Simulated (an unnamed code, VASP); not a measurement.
# ZnS2: VASP beside the unnamed code

One calculation is typed for both programs; each brings its own data sets. How far apart do they land? The cell is taken from a series of runs on this material, whose earlier steps may have relaxed, scaled, displaced or heated it; both programs get it as it stands.

Program: the unnamed code. Level of theory: plane waves, with VASP 6.6.1 beside it; HSE06. Results are calculated unless marked as measured.

## Step 1: Set-up

The structure is cubic, space group Pa-3 (No. 205). The conventional cell has a = 5.827 Å, b = 5.827 Å, c = 5.827 Å, α = 90.00°, β = 90.00°, γ = 90.00°. Nearest to Zn lie 6 S at 2.47 Å. Nearest to S lie 1 S at 2.07 Å and 3 Zn at 2.47 Å. Farther neighbours and most contacts between anions are not listed.

As a file:

```cif
data_structure
_symmetry_space_group_name_H-M 'Pa-3'
_symmetry_Int_Tables_number 205
_cell_length_a 5.8274
_cell_length_b 5.8274
_cell_length_c 5.8274
_cell_angle_alpha 90.000
_cell_angle_beta 90.000
_cell_angle_gamma 90.000
_cell_volume 197.89
loop_
_atom_site_label
_atom_site_type_symbol
_atom_site_symmetry_multiplicity
_atom_site_Wyckoff_symbol
_atom_site_fract_x
_atom_site_fract_y
_atom_site_fract_z
_atom_site_occupancy
Zn1 Zn 4 a 0.50000 0.50000 0.00000 1
S1 S 8 c 0.10241 0.89759 0.39759 1
```

## Step 2: unnamed code: single point, HSE06

The unnamed code runs on its default PAW (the set named soft_2) files.

A single point takes one fixed geometry, so differences don't come from the geometry; what else differs is listed under the comparison.

File input.yaml:

```yaml
crystal:
  lattice:
    - [5.8274395148, 0.0, 0.0]
    - [0.0, 5.8274395148, 0.0]
    - [0.0, 0.0, 5.8274395148]
  atoms:
    - { symbol: Zn, position: [0.5, 0.5, 0.0] }
    - { symbol: Zn, position: [0.5, 0.0, 0.5] }
    - { symbol: Zn, position: [0.0, 0.5, 0.5] }
    - { symbol: Zn, position: [0.0, 0.0, 0.0] }
    - { symbol: S, position: [0.10240924, 0.89759076, 0.39759076] }
    - { symbol: S, position: [0.89759076, 0.39759076, 0.10240924] }
    - { symbol: S, position: [0.39759076, 0.10240924, 0.89759076] }
    - { symbol: S, position: [0.60240924, 0.60240924, 0.60240924] }
    - { symbol: S, position: [0.89759076, 0.10240924, 0.60240924] }
    - { symbol: S, position: [0.10240924, 0.60240924, 0.89759076] }
    - { symbol: S, position: [0.60240924, 0.89759076, 0.10240924] }
    - { symbol: S, position: [0.39759076, 0.39759076, 0.39759076] }
kpoints:
  mp_grid: { grid: [4, 4, 4] }
  band_path:
    path:
      - [0.0, 0.0, 0.0]
      - [0.0, 0.5, 0.0]
      - [0.5, 0.5, 0.0]
      - [0.5, 0.5, 0.5]
      - [0.5, 0.0, 0.0]
      - [0.2, 0.2, 0.2]
      - [0.25, 0.25, 0.25]
    npoints: 1
hamiltonian:
  xc: hse06
scf:
  occupations: { method: fixed }
  n_extra_bands: 8
output:
  eigenvalues: true
```

On the command line:

```sh
dft run input.yaml --threads 4 --pin off --max-ram 18432MiB --backend cpu --events-out ev --progress --plain --runs-dir out
```

Numbers of over 12 decimals in the logs are rounded to 6 here.

The log of the run:

```text
scf.n_extra_bands = 8 over 48 filled bands (N_el = 96.0): the run solves 56 bands
Engine: dft, aarch64-unknown-linux-gnu
Pseudopotentials: kind: paw
Pseudopotential: Zn, paw, valence charge 12, recommended cutoff 420 eV (normal), Zn.paw
Pseudopotential: S, paw, valence charge 6, recommended cutoff 420 eV (normal), S.paw
Functional definition: HSE06
  parameter a = 0.25
  parameter omega = 0.11/bohr
  exchange = pbe_x - a*pbe_x_sr(omega) + a*exact_x_sr(omega)
  correlation = pbe_c
davidson cushion auto → on  (no smearing: the cushion is to keep the highest requested band from converging to the state above it; pin scf.eigensolver.cushion to override)
Crystal: 12 atoms, lattice volume = 197.894 Å³
Basis set: ecut = 420 eV, 3887 PW (Γ)
Bands: 56, of which v1, the nominal top of the filled ones, is band 48 counted from 1 (47 counted from 0)
Symmetry: 24 space group operations
Space group: Pa-3 (ITA 205), of the structure as read, at distance tolerance 5.8e-5 Å
k-points: 11 of 64
Non-local potential: Zn, projectors of the file, l = 0: 2, l = 1: 2, l = 2: 3, l = 3: 1
Non-local potential: S, projectors of the file, l = 0: 2, l = 1: 2, l = 2: 2
PAW form: soft (Blöchl's): semilocal exchange-correlation on the pseudo side does not see the compensation charge
PAW frozen core: Zn, regenerated for the run's functional, and the local potential with it (the file was generated under x = pbe(κ = 0.804, μ = 0.219515), c = pbe(β = 0.066725))
PAW frozen core: S, regenerated for the run's functional, and the local potential with it (the file was generated under x = pbe(κ = 0.804, μ = 0.219515), c = pbe(β = 0.066725))
PAW one-centre angular grid: Zn, 590 points (default); XC on 64 Gauss nodes
PAW one-centre angular grid: S, 110 points (default); XC on 64 Gauss nodes
Initial density: superposition of atomic densities (neutral atoms: chi_scale 0, normalization atom), corrected by the library's trained network
Initial wavefunctions: pseudopotential atomic-orbital guess
Functional: x = pbe(κ = 0.804, μ = 0.219515), c = pbe(β = 0.066725), warm-up for x = pbe(κ = 0.804, μ = 0.219515) + 0.25 (exact − pbe) at short range (hse, ω = 0.207870 Å⁻¹), c = pbe(β = 0.066725); HSE06 as pw.x's `hse` composes it (authors' and Libxc's form: `xc: wpbeh`)
SCF iter   1: F=—  HF=-20496.681501 eV  |F-HF|=—  |Δ(HF+E_count)|=         —  Δρ=2.65e-3  dr2=1.03e-2  ethr=1.77e-3  ⟨swp⟩=7.6  Hψ=3064  notcnv=0
preconditioner: auto → none  [insulator: Δε(μ)=1.388 eV  Ē_g=9.630 eV  n_scr=56 (ndim 8)  ℏωp=25.9 eV  f_vac=0.000]
SCF iter   2: F=—  HF=-20496.685418 eV  |F-HF|=—  |Δ(HF+E_count)|=   3.92e-3  Δρ=1.37e-3  dr2=2.69e-3  ethr=1.07e-5  ⟨swp⟩=5.2  Hψ=2501  notcnv=0  defer=1
SCF iter   3: F=—  HF=-20496.684717 eV  |F-HF|=—  |Δ(HF+E_count)|=   7.01e-4  Δρ=5.75e-4  dr2=3.81e-4  ethr=2.81e-6  ⟨swp⟩=4.0  Hψ=1936  notcnv=0
SCF iter   4: F=-20496.685036 eV  HF=-20496.684980 eV  |F-HF|=5.57e-5  |Δ(HF+E_count)|=   2.63e-4  Δρ=2.13e-4  dr2=4.55e-5  ethr=3.97e-7  ⟨swp⟩=3.0  Hψ=1418  notcnv=0
SCF 1 stopped early in 4 iterations: F = -20496.685036 eV  dr2 = 4.55e-5
  greatest PAW one-centre occupation: 0.988 electrons in one spin orbital (limit 2), on the Zn atom at site 3 (counted from 0), in its partial waves of l = 2
Initial density: handed on by an earlier stage of this run
Initial wavefunctions: those handed on with the density
Functional: x = pbe(κ = 0.804, μ = 0.219515) + 0.25 (exact − pbe) at short range (hse, ω = 0.207870 Å⁻¹), c = pbe(β = 0.066725); HSE06 as pw.x's `hse` composes it (authors' and Libxc's form: `xc: wpbeh`)
Exchange kernel: α = 0.2500, screened, ω = 0.2079 Å⁻¹, Wigner–Seitz truncation, v(0) = 1046.6938 eV·Å³, q-mesh 4×4×4, nearest image of the exchange supercell L = 23.31 Å, pair-density grid 30×30×30, without the augmentation charges, whose exchange is taken in its separable form by FFT convolution over the k-point mesh (sized by the pseudopotential files, 40×40×40 at the most), smooth part of the exact exchange by density-matrix convolution
Frozen-core exchange: fock
SCF iter   1: F=—  HF=-20501.602486 eV  |F-HF|=—  |Δ(HF+E_count)|=         —  Δρ=1.97e-2  dr2=3.92e-1  ethr=4.74e-7  ⟨swp⟩=9.0  Hψ=4404  notcnv=0
preconditioner: auto → none  [insulator: Δε(μ)=2.456 eV  Ē_g=12.007 eV  n_scr=56 (ndim 8)  ℏωp=25.9 eV  f_vac=0.000]
SCF iter   2: F=—  HF=-20501.492992 eV  |F-HF|=—  |Δ(HF+E_count)|=   1.09e-1  Δρ=3.19e-3  dr2=3.23e-2  ethr=4.74e-7  ⟨swp⟩=6.2  Hψ=3237  notcnv=0
SCF iter   3: F=—  HF=-20501.525668 eV  |F-HF|=—  |Δ(HF+E_count)|=   3.27e-2  Δρ=4.65e-3  dr2=2.02e-2  ethr=4.74e-7  ⟨swp⟩=5.6  Hψ=2900  notcnv=0  defer=2
SCF iter   4: F=—  HF=-20501.523202 eV  |F-HF|=—  |Δ(HF+E_count)|=   2.47e-3  Δρ=2.00e-3  dr2=3.60e-3  ethr=4.74e-7  ⟨swp⟩=4.0  Hψ=2204  notcnv=0
SCF iter   5: F=—  HF=-20501.528002 eV  |F-HF|=—  |Δ(HF+E_count)|=   4.80e-3  Δρ=9.47e-4  dr2=9.06e-4  ethr=4.74e-7  ⟨swp⟩=4.2  Hψ=2149  notcnv=0
iter 6 solved again at ethr=2.06e-9 eV; its pass at ethr=4.74e-7 eV (dr2=1.98e-6 eV) is discarded
SCF iter   6: F=-20501.527534 eV  HF=-20501.527535 eV  |F-HF|=1.16e-6  |Δ(HF+E_count)|=   4.67e-4  Δρ=4.14e-5  dr2=5.47e-6  ethr=2.06e-9  ⟨swp⟩=3.5  Hψ=3536  notcnv=0
SCF 2 stopped early in 6 iterations: F = -20501.527534 eV  dr2 = 5.47e-6
  greatest PAW one-centre occupation: 0.990 electrons in one spin orbital (limit 2), on the Zn atom at site 3 (counted from 0), in its partial waves of l = 2
hybrid outer 1: dexx = +6.854e-2 eV, tail = 1.81e-4 eV
Exchange kernel: α = 0.2500, screened, ω = 0.2079 Å⁻¹, Wigner–Seitz truncation, v(0) = 1046.6938 eV·Å³, q-mesh 4×4×4, nearest image of the exchange supercell L = 23.31 Å, pair-density grid 30×30×30, without the augmentation charges, whose exchange is taken in its separable form by FFT convolution over the k-point mesh (sized by the pseudopotential files, 40×40×40 at the most), smooth part of the exact exchange by density-matrix convolution
Frozen-core exchange: fock
SCF iter   1: F=—  HF=-20501.524758 eV  |F-HF|=—  |Δ(HF+E_count)|=         —  Δρ=8.05e-5  dr2=8.87e-6  ethr=9.41e-7  ⟨swp⟩=2.7  Hψ=1387  notcnv=0
preconditioner: auto → none  [insulator: Δε(μ)=2.485 eV  Ē_g=11.813 eV  n_scr=56 (ndim 8)  ℏωp=25.9 eV  f_vac=0.000]
iter 2 solved again at ethr=5.39e-10 eV; its pass at ethr=7.60e-9 eV (dr2=5.17e-7 eV) is discarded
SCF iter   2: F=—  HF=-20501.524758 eV  |F-HF|=—  |Δ(HF+E_count)|=   1.26e-7  Δρ=2.28e-5  dr2=1.16e-6  ethr=5.39e-10  ⟨swp⟩=2.1  Hψ=3515  notcnv=0
SCF iter   3: F=—  HF=-20501.524762 eV  |F-HF|=—  |Δ(HF+E_count)|=   4.58e-6  Δρ=1.29e-5  dr2=2.32e-7  ethr=5.39e-10  ⟨swp⟩=4.9  Hψ=2087  notcnv=0  defer=3
SCF iter   4: F=-20501.524762 eV  HF=-20501.524762 eV  |F-HF|=2.29e-9  |Δ(HF+E_count)|=   5.58e-8  Δρ=1.80e-6  dr2=1.65e-8  ethr=2.13e-10  ⟨swp⟩=3.0  Hψ=1684  notcnv=0
SCF 3 converged in 4 iterations: F = -20501.524762 eV  dr2 = 1.65e-8
  greatest PAW one-centre occupation: 0.990 electrons in one spin orbital (limit 2), on the Zn atom at site 0 (counted from 0), in its partial waves of l = 2
hybrid outer 2: dexx = +4.942e-6 eV, tail = 1.06e-7 eV, Δε = 2.89e-3 eV (about 8.48e-5 eV left of the loop's levels)
the search or the solves at the SCF's close seem to have found levels that the self-consistency loop had missed (the run counts 4). By its estimate they hold under 1e-12 electrons; where the run keeps them, the occupations were computed again with them
NSCF: frozen V_eff on 7 k-points
hybrid SCF converged: 2 outer / 10 inner (+4 warm-up), last move |dexx| = 4.94e-6 eV, tail = 1.06e-7 eV
Stability not checked: this state was not tested for a lower state beside it, because the functional holds exact exchange (a hybrid, or Hartree-Fock), whose exchange loop this test does not read (fock_operator; see scf.lower_state_search)
Free energy (F): -20501.524762 eV
Frozen-core exchange: fock
Harris-Foulkes:  -20501.524762 eV  (|F-HF|=2.29e-9)
Internal energy: -20501.524762 eV  (E = F + TS)
E sigma→0 (E₀):  -20501.524762 eV
Fermi energy:    8.401408 eV
--- Per-component energies (eV) ---
  E_band       = 55.182489
  E_kinetic    = 1387.155386
  E_local      = -8013.421525  (includes V_loc(G=0)·N_el)
  E_nonlocal   = 2711.699515
  E_hartree    = 3364.273935
  E_xc         = -1060.823333
  E_vxc        = -731.604277  (∫ρ·V_xc dr)
  E_exx        = -258.715374  (= α·E_x^exact, valence–valence)
  E_paw        = -12149.605539  (= ΣΔE_a)
  E_vpaw       = -1509.761683  (= ΣTr[D̂ρ^β])
  E_aug_tail   = -0.001528  (compensation charges beyond the density's cutoff)
  E_ewald      = -6483.902178
  E_core_change = 1.815879  (= ΣΔE_core)
  E_smearing   = -0.000000  (= −TS)
  E_closure    = -0.000000  (closes the sum)
  Σ components = -20501.524762   (vs F -20501.524762, Δ=3.64e-12)
--- Band table (eV; the first three rows and the last of 11) ---
  k-point 0: bands = [... 44 lower, 7.5556, 7.5556, 8.4014, 8.4014, 10.9541, 12.5070, 12.5070, 12.5070, ... 4 higher]
  k-point 1: bands = [... 44 lower, 7.2749, 7.3684, 7.8217, 8.3581, 11.2551, 11.4951, 11.9954, 12.1003, ... 4 higher]
  k-point 2: bands = [... 44 lower, 6.4843, 6.4843, 8.1755, 8.1755, 11.3769, 11.3769, 11.4521, 11.4521, ... 4 higher]
  k-point 10: bands = [... 44 lower, 5.7285, 5.7285, 5.7285, 5.7285, 11.4133, 11.4133, 11.4133, 11.4133, ... 4 higher]
```

It took 3.4 min on 4 threads of Arm Neoverse V1, shared host; peak memory 4.1 GiB.

The column dr2 measures how far the density is from self-consistency, as an energy; F and HF (Harris–Foulkes) agree once it is small.

(Part 1 of 2 ends here.)

[Lines on the potential files, build, host, timing and source positions are cut from VASP's logs without a mark.]

[Logs are printed without paths, hosts, clocks, repeated set-up lines and the standing remarks that a program may print on its own settings, such as how far it seeks lower states.]

[Hosts, paths, dates, database ids (printed as entryN), source tags and the programs' standing remarks are cut or masked in the printed files.]

[VASP runs that did not converge can be left out without a line of their own.]
